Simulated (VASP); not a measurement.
# Ta2O5 (I4mm) in VASP: a series of runs

Runs on Ta2O5. Level: r2SCAN. Tasks: single point.

Everything below comes from runs of VASP 6.6.1. Logs are shortened: lines on timing, memory, paths and dates and some standing lists are left out, and cuts for length are marked.

**1. The cell of the first run**

It takes space group I4mm (No. 107, tetragonal). Conventional cell: a = 5.247 Å, b = 5.247 Å, c = 9.551 Å, α = 90.00°, β = 90.00°, γ = 90.00°. Within 2.4 Å of Ta (site symmetry 4mm) lie 5 O at 1.81 to 1.94 Å. Within 2.5 Å of Ta (site symmetry 4mm) lie 5 O at 1.90 to 1.96 Å. O (site symmetry 4mm) has 2 Ta at 1.81 to 1.96 Å within 2.4 Å. O (site symmetry m) has 2 Ta at 1.90 to 1.94 Å within 2.5 Å.

**2. Single point, r2SCAN**

Contents of POSCAR:

```
Ta2O5
1.0
   -2.6235558929      2.6235558929      4.7757106040
    2.6235558929     -2.6235558929      4.7757106040
    2.6235558929      2.6235558929     -4.7757106040
Ta O
2 5
Direct
    0.1972472310      0.1972472310      0.0000000000
    0.8027527690      0.8027527690      0.0000000000
    0.0078522346      0.0078522346      0.0000000000
    0.5078522346      0.0078522346      0.0000000000
    0.0078522346      0.5078522346      0.0000000000
    0.0078522346      0.0078522346      0.5000000000
    0.5078522346      0.5078522346      0.5000000000
```

Contents of INCAR.step1:

```
SYSTEM = Ta2O5
PREC = Accurate ; ENCUT = 520
ISMEAR = 0 ; SIGMA = 0.05
LREAL = .False. ; LASPH = .True.
NELM = 100 ; NBANDS = 35
GGA = PE ; ALGO = Normal
EDIFF = 1E-4 ; LWAVE = .True.
LCHARG = .False.
```

Contents of INCAR.step2:

```
SYSTEM = Ta2O5
PREC = Accurate ; ENCUT = 520
EDIFF = 1E-6 ; ISMEAR = 0
SIGMA = 0.05 ; LREAL = .False.
LASPH = .True. ; NELM = 100
ALGO = Normal ; ISIF = 2
LWAVE = .False. ; LCHARG = .True.
METAGGA = R2SCAN ; LMIXTAU = .True.
LELF = .True. ; LVHAR = .True.
NBANDS = 35 ; ISTART = 1
```

Contents of KPOINTS:

```
regular mesh
0
Gamma
  8 8 8
  0 0 0
```

Potentials or basis: VASP PAW PBE potentials, release 64 (Ta_pv, O).

Launch:

```bash
> cat potpaw_PBE.64/Ta_pv/POTCAR potpaw_PBE.64/O/POTCAR > POTCAR
> cp INCAR.step1 INCAR
> mpirun -np 1 vasp_std > vasp.out
> cp INCAR.step2 INCAR
> mpirun -np 1 vasp_std > vasp.out
```

OUTCAR:

```text
SYSTEM = Ta2O5
   PREC = Accurate
   ENCUT = 520
   EDIFF = 1E-6
   ISMEAR = 0
   LREAL = .False.
   LASPH = .True.
   NELM = 100
   ISIF = 2
   METAGGA = R2SCAN
   ISTART = 1

 ion  position               nearest neighbor table
   1  0.197  0.197  0.000-   3 1.81   4 1.94   5 1.94   7 1.94   6 1.94
   2  0.803  0.803  0.000-   4 1.90   5 1.90   6 1.90   7 1.90   3 1.96
   3  0.008  0.008  0.000-   1 1.81   2 1.96
   4  0.508  0.008  0.000-   2 1.90   1 1.94
   5  0.008  0.508  0.000-   2 1.90   1 1.94
   6  0.008  0.008  0.500-   2 1.90   1 1.94
   7  0.508  0.508  0.500-   2 1.90   1 1.94

  LATTYP: Found a body centered tetragonal cell.
 ALAT       =     5.2471117858
 C/A-ratio  =     1.8203197488

  Lattice vectors:

 A1 = (  -2.6235558929,   2.6235558929,   4.7757106040)
 A2 = (   2.6235558929,  -2.6235558929,   4.7757106040)
 A3 = (   2.6235558929,   2.6235558929,  -4.7757106040)

Analysis of symmetry for initial positions (statically):
=====================================================================
 Subroutine PRICEL returns:
 Original cell was already a primitive cell.

 Routine SETGRP: Setting up the symmetry group for a
 body centered tetragonal supercell.

 Subroutine GETGRP returns: Found  8 space group operations
 (whereof  8 operations were pure point group operations)
 out of a pool of 16 trial point group operations.

The static configuration has the point symmetry C_4v.

Analysis of symmetry for dynamics (positions and initial velocities):
=====================================================================
 Subroutine PRICEL returns:
 Original cell was already a primitive cell.

 Routine SETGRP: Setting up the symmetry group for a
 body centered tetragonal supercell.

 Subroutine GETGRP returns: Found  8 space group operations
 (whereof  8 operations were pure point group operations)
 out of a pool of 16 trial point group operations.

The dynamic configuration has the point symmetry C_4v.

 Subroutine INISYM returns: Found  8 space group operations
 (whereof  8 operations are pure point group operations),
 and found     1 'primitive' translations

----------------------------------------------------------------------------------------

                                     Primitive cell

  volume of cell :     131.4857

  direct lattice vectors                    reciprocal lattice vectors
[... 88 lines left out ...]
   PREC   = accura    normal or accurate (medium, high low for compatibility)
   ISTART =      1    job   : 0-new  1-cont  2-samecut
   ICHARG =      0    charge: 1-file 2-atom 10-const
   ISPIN  =      1    spin polarized calculation?
   LNONCOLLINEAR =      F non collinear calculations
   LSORBIT =      F    spin-orbit coupling
   LASPH  =      T    aspherical Exc in radial PAW
   ENCUT  =  520.0 eV  38.22 Ry    6.18 a.u.  11.24 11.24 11.24*2*pi/ulx,y,z
   NELM   =    100;   NELMIN=  2; NELMDL=  0     # of ELM steps
   EDIFF  = 0.1E-05   stopping-criterion for ELM
   LREAL  =      F    real-space projection
[... 7 lines left out ...]
   TEBEG  =    0.0;   TEEND  =   0.0 temperature during run
   PSTRESS=    0.0 pullay stress
   NELECT =      52.0000    total number of electrons
   NUPDOWN=      -1.0000    fix difference up-down
   EMIN   =  10.00;   EMAX   =-10.00  energy-range for DOS
   EFERMI =   0.00;   METHOD = LEGACY
   ISMEAR =     0;   SIGMA  =   0.05  broadening in eV -4-tet -1-fermi 0-gaus
   EFERMI_NEDOS =   21; number of points for ismear=-14 and -15
   IALGO  =     38    algorithm
   IMIX   =      4    mixing-type and parameters
     AMIX     =   0.40;   BMIX     =  1.00
     AMIX_MAG =   1.60;   BMIX_MAG =  1.00
  volume/ion in A,a.u.               =      18.78       126.76
  Fermi-wavevector in a.u.,A,eV,Ry     =   1.201664  2.270816 19.646765  1.443996
  Thomas-Fermi vector in A             =   2.337467
   LORBIT       =      0    0 simple, 1 ext, 2 COOP (PROOUT), +10 PAW based schemes
   METAGGA = R2SCAN    functional components
   LHFCALC =     F    Hartree Fock is set to
   AEXX    =    0.0000 exact exchange contribution
   IVDW    =     0    specifies the selected vdW correction
   LEPSILON=     F    determine dielectric tensor
   LRPA    =     F    only Hartree local field effects (RPA)
 non-spin polarized calculation
 Gauss-broadening in eV      SIGMA  =   0.05
  energy-cutoff  :      520.00
  volume of cell :      131.49
 maximum number of plane-waves:      3568
 NGX is ok and might be reduce to    48
   NGX = 23   NGY = 23   NGZ = 23

 number of electron      51.9999999 magnetization

 Free energy of the ion-electron system (eV)
  ---------------------------------------------------
  ext. energy  EPLUGINS =         0.00000000
  ---------------------------------------------------
  free energy    TOTEN  =      -147.23813402 eV

  energy without entropy =     -147.23813402  energy(sigma->0) =     -147.23813402

 E-fermi :  -0.0450     XC(G=0):  -8.6151

 val. band max:       -0.3821474575   @ k =   0.0000   0.0000   0.0000
 cond. band min:       1.7354092367   @ k =   0.0000   0.0000   0.0000
 fundamental gap:      2.1175566942
 Fermi energy:        -0.0450085862

 k-point     1 :       0.0000    0.0000    0.0000
  band No.  band energies     occupation
      1     -36.8823      2.00000
      2     -36.7079      2.00000
      3     -36.5845      2.00000
      4     -36.5845      2.00000
      5     -36.4417      2.00000
      6     -36.4417      2.00000
[... 901 lines left out ...]
     34       5.8322      0.00000
     35       6.5678      0.00000

 [... further k-points ...]
[... 5 lines left out ...]
  --------------------------------------------------------------------------------------
  -------------------------------------------------------------------------------------
  Total        1.1331491      1.1331491      1.6077704      0.0000000      0.0000000      0.0000000
  in kB       13.8076255     13.8076255     19.5909718      0.0000000      0.0000000      0.0000000
  external PRESSURE =      15.7354076 kB  Pullay stress =       0.0000000 kB

 VOLUME and BASIS-vectors are now :
 -----------------------------------------------------------------------------
  energy-cutoff  :      520.00
  volume of cell :      131.49
      direct lattice vectors                 reciprocal lattice vectors
    -2.623555893  2.623555893  4.775710604     0.000000000  0.190581036  0.104696461
     2.623555893 -2.623555893  4.775710604     0.190581036  0.000000000  0.104696461
     2.623555893  2.623555893 -4.775710604     0.190581036  0.190581036  0.000000000

 POSITION                                       TOTAL-FORCE (eV/Angst)
 -----------------------------------------------------------------------------------
      0.00000      0.00000      1.88399        -0.000000      0.000000      2.568130
      0.00000      0.00000      7.66743         0.000000      0.000000      1.629119
      0.00000      0.00000      0.07500        -0.000000      0.000000     -2.500415
     -1.31178      1.31178      2.46286         0.375363     -0.375363     -0.424209
      1.31178     -1.31178      2.46286        -0.375363      0.375363     -0.424209
      1.31178      1.31178     -2.31286         0.375363      0.375363     -0.424209
      1.31178      1.31178      2.46286        -0.375363     -0.375363     -0.424209
 -----------------------------------------------------------------------------------
    total drift:                                0.000002      0.000002      0.000133

  FREE ENERGIE OF THE ION-ELECTRON SYSTEM (eV)
  ---------------------------------------------------
  free  energy   TOTEN  =      -147.2381340201 eV

  energy  without entropy=     -147.2381340201  energy(sigma->0) =     -147.23813402
```

OUTCAR.step1:

```text
SYSTEM = Ta2O5
   PREC = Accurate
   ENCUT = 520
   ISMEAR = 0
   LREAL = .False.
   LASPH = .True.
[... 1154 lines left out ...]
      1.31178     -1.31178      2.46286        -0.391182      0.391182     -0.393064
      1.31178      1.31178     -2.31286         0.391182      0.391182     -0.393064
      1.31178      1.31178      2.46286        -0.391182     -0.391182     -0.393064
 -----------------------------------------------------------------------------------
    total drift:                               -0.000000     -0.000000      0.003242

  FREE ENERGIE OF THE ION-ELECTRON SYSTEM (eV)
  ---------------------------------------------------
  free  energy   TOTEN  =       -67.3601871616 eV

  energy  without entropy=      -67.3601871616  energy(sigma->0) =      -67.36018716
```

It took 43 min on 1 thread of Oxide Virtual Turin-like, shared host; peak memory 0.46 GiB.

Results:

```yaml
Free_energy: -147.2381 eV
Pressure: 1.6 GPa
Largest_force: 2.568 eV/Å
Band_gap_on_the_k_mesh: 2.12 eV
```

Forces in eV/Å, atoms in the order of the input:
```
Ta   0.000  0.000  2.568
Ta   0.000  0.000  1.629
O    0.000  0.000 -2.500
O    0.375 -0.375 -0.424
O   -0.375  0.375 -0.424
O    0.375  0.375 -0.424
O   -0.375 -0.375 -0.424
```

Caveat: the cell differs from its parent crystal (all O atoms moved +0.075 Å, as atom 3 towards its neighbour atom 1 (Ta) at 1.884 Å); the PAW data sets were made with another functional, which shifts forces and pressure a little; spin-orbit coupling is left out, which moves the levels of the heavy elements. A k mesh can miss the band edges.

[end of part 1 of 2]
